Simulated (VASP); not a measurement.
# MnNi3 (Pm-3m) in VASP: further runs, part 2 of 2

VASP 6.6.1.

## 6. Single point, PBEsol, collinear spin, ferromagnetic start

This run uses another cell than the first one, of 12.41 Å³/atom.

Contents of INCAR:

```
SYSTEM = MnNi3
PREC     = Accurate       ! precision mode
ENCUT    = 520            ! plane-wave cutoff, eV
EDIFF    = 1E-6           ! SCF threshold, eV
ISMEAR   = -1             ! smearing method
SIGMA    = 0.1            ! smearing width, eV
LREAL    = .False.        ! projectors in reciprocal space
LASPH    = .True.         ! aspherical terms in the spheres
NELM     = 150            ! most SCF steps
ALGO     = Normal         ! electronic algorithm
ISIF     = 2              ! what is computed and relaxed
LWAVE    = .False.        ! write WAVECAR
LCHARG   = .False.        ! write CHGCAR
ISPIN    = 2              ! spin polarisation
MAGMOM   = 2.8 1 1 1      ! initial moments
LORBIT   = 11             ! projections on sites
LMAXMIX  = 4              ! l up to which the mixer works
GGA      = PS             ! functional
NBANDS   = 34             ! bands
```

Contents of KPOINTS:

```
Automatic mesh
0
Gamma
  7 7 7
  0 0 0
```

Contents of POSCAR:

```
MnNi3
1.0
    3.6749531745      0.0000000000      0.0000000000
    0.0000000000      3.6749531745      0.0000000000
    0.0000000000      0.0000000000      3.6749531745
Mn Ni
1 3
Direct
    0.0000000000      0.0000000000      0.0000000000
    0.0000000000      0.5000000000      0.5000000000
    0.5000000000      0.0000000000      0.5000000000
    0.5000000000      0.5000000000      0.0000000000
```

Potentials or basis: VASP PAW PBE potentials, release 64 (Mn_pv, Ni).

Started as:

```bash
$ cat potpaw_PBE.64/Mn_pv/POTCAR potpaw_PBE.64/Ni/POTCAR > POTCAR
$ mpirun -np 1 vasp_std > vasp.out
```

OUTCAR:

```text
SYSTEM = MnNi3
   PREC = Accurate
   ENCUT = 520
   EDIFF = 1E-6
   ISMEAR = -1
   LREAL = .False.
   LASPH = .True.
   NELM = 150
   ISIF = 2
   ISPIN = 2
   LORBIT = 11
   GGA = PS

 ion  position               nearest neighbor table
   1  0.000  0.000  0.000-   2 2.60   3 2.60   4 2.60   2 2.60   3 2.60   2 2.60   4 2.60   2 2.60
                             3 2.60   4 2.60   3 2.60   4 2.60
   2  0.000  0.500  0.500-   1 2.60   3 2.60   4 2.60   1 2.60   4 2.60   1 2.60   3 2.60   1 2.60
                             3 2.60   4 2.60   4 2.60   3 2.60
   3  0.500  0.000  0.500-   1 2.60   2 2.60   4 2.60   1 2.60   4 2.60   2 2.60   4 2.60   4 2.60
                             1 2.60   2 2.60   1 2.60   2 2.60
   4  0.500  0.500  0.000-   1 2.60   2 2.60   3 2.60   2 2.60   3 2.60   1 2.60   3 2.60   3 2.60
                             1 2.60   2 2.60   2 2.60   1 2.60

  LATTYP: Found a simple cubic cell.
 ALAT       =     3.6749531745

  Lattice vectors:

 A1 = (   3.6749531745,   0.0000000000,   0.0000000000)
 A2 = (   0.0000000000,   3.6749531745,   0.0000000000)
 A3 = (   0.0000000000,   0.0000000000,   3.6749531745)

Analysis of symmetry for initial positions (statically):
=====================================================================
[... 1643 lines left out ...]
  -------------------------------------------------------------------------------------
  Total       -6.3092897     -6.3092897     -6.3092897     -0.0000000      0.0000000     -0.0000000
  in kB     -203.6740131   -203.6740131   -203.6740131     -0.0000000      0.0000000     -0.0000000
  external PRESSURE =    -203.6740131 kB  Pullay stress =       0.0000000 kB

 VOLUME and BASIS-vectors are now :
 -----------------------------------------------------------------------------
  energy-cutoff  :      520.00
  volume of cell :       49.63
      direct lattice vectors                 reciprocal lattice vectors
     3.674953175  0.000000000  0.000000000     0.272112311  0.000000000  0.000000000
     0.000000000  3.674953175  0.000000000     0.000000000  0.272112311  0.000000000
     0.000000000  0.000000000  3.674953175     0.000000000  0.000000000  0.272112311

 POSITION                                       TOTAL-FORCE (eV/Angst)
 -----------------------------------------------------------------------------------
      0.00000      0.00000      0.00000         0.000000      0.000000      0.000000
      0.00000      1.83748      1.83748         0.000000      0.000000      0.000000
      1.83748      0.00000      1.83748         0.000000      0.000000      0.000000
      1.83748      1.83748      0.00000         0.000000      0.000000      0.000000
 -----------------------------------------------------------------------------------
    total drift:                                0.000000      0.000000      0.000000

  FREE ENERGIE OF THE ION-ELECTRON SYSTEM (eV)
  ---------------------------------------------------
  free  energy   TOTEN  =       -28.0477492015 eV

  energy  without entropy=      -27.9015228179  energy(sigma->0) =      -27.97463601

 total charge

# of ion       s       p       d       tot
------------------------------------------
    1        0.336   6.255   4.959  11.550
    2        0.471   0.429   8.290   9.190
    3        0.471   0.429   8.290   9.190
    4        0.471   0.429   8.290   9.190
--------------------------------------------------
tot          1.749   7.542  29.830  39.120

 magnetization (x)

# of ion       s       p       d       tot
------------------------------------------
    1        0.016   0.016   3.369   3.401
    2       -0.021  -0.030   0.558   0.507
    3       -0.021  -0.030   0.558   0.507
    4       -0.021  -0.030   0.558   0.507
--------------------------------------------------
tot         -0.048  -0.073   5.042   4.921
```

OSZICAR:

```text
N       E                     dE             d eps       ncg     rms          rms(c)
DAV:   1     0.326235464384E+03    0.32624E+03   -0.20236E+04  2912   0.173E+03
DAV:   2    -0.108147626226E+02   -0.33705E+03   -0.31918E+03  2720   0.370E+02
DAV:   3    -0.325347139267E+02   -0.21720E+02   -0.20454E+02  2882   0.116E+02
DAV:   4    -0.329009037946E+02   -0.36619E+00   -0.36572E+00  3118   0.153E+01
DAV:   5    -0.329140464037E+02   -0.13143E-01   -0.13142E-01  3726   0.251E+00    0.208E+01
DAV:   6    -0.297086462959E+02    0.32054E+01   -0.33124E+01  2890   0.790E+01    0.180E+01
DAV:   7    -0.307436588274E+02   -0.10350E+01   -0.25026E+01  3172   0.572E+01    0.269E+01
DAV:   8    -0.280080727730E+02    0.27356E+01   -0.89439E+00  3312   0.366E+01    0.407E+00
DAV:   9    -0.280540130733E+02   -0.45940E-01   -0.25453E-01  2964   0.495E+00    0.230E+00
DAV:  10    -0.280496671633E+02    0.43459E-02   -0.19537E-02  3362   0.140E+00    0.113E+00
DAV:  11    -0.280478206051E+02    0.18466E-02   -0.63057E-03  2954   0.734E-01    0.543E-01
DAV:  12    -0.280477179509E+02    0.10265E-03   -0.68956E-04  3346   0.626E-01    0.224E-01
DAV:  13    -0.280477375785E+02   -0.19628E-04   -0.22732E-04  3764   0.215E-01    0.785E-02
DAV:  14    -0.280477465203E+02   -0.89417E-05   -0.67125E-05  4034   0.104E-01    0.176E-02
DAV:  15    -0.280477485516E+02   -0.20313E-05   -0.16462E-05  2830   0.385E-02    0.925E-03
DAV:  16    -0.280477492015E+02   -0.64996E-06   -0.46366E-07  1464   0.143E-02
   1 F= -.28047749E+02 E0= -.27974636E+02  d E =-.146226E+00  mag=     4.9451
```

It took 76 s on 1 thread of Intel Xeon 8259CL, shared host; peak memory 0.2 GiB.

What came out:

| Item | Value |
| --- | --- |
| Free energy | -28.0477 eV |
| Pressure | -20.4 GPa |
| Net moment | 4.95 μB per cell |
| Site moments | Mn +3.40; Ni +0.51 μB |
| Valence electrons inside the program's atomic spheres | Mn 11.55; Ni 9.19 |

Caveat: the cell stands under tension; the PAW data sets were made with another functional, which shifts forces and pressure a little.

## 7. Summary

```csv
cell,gap on the mesh (eV),pressure (GPa),moment (μB)
"a = 3.532 Å, 4 atoms",none,-4.7,4.44
"a = 3.569 Å, 4 atoms",none,-9.9,4.58
"a = 3.605 Å, 4 atoms",none,-14.1,4.70
"a = 3.640 Å, 4 atoms",none,-17.6,4.83
"a = 3.675 Å, 4 atoms",none,-20.4,4.95
```

Alike in all rows: task single point; level PBEsol; potentials or basis VASP PAW PBE potentials, release 64 (Mn_pv, Ni); spin collinear, ferromagnetic start; k mesh 7 × 7 × 7; cutoff (eV) 520; smearing fermi-dirac 0.1 eV.

Caveats: the cell stands under tension; the PAW data sets were made with another functional, which shifts forces and pressure a little.

Total energies depend on the potentials used, so only differences within one code and one set of settings carry meaning.
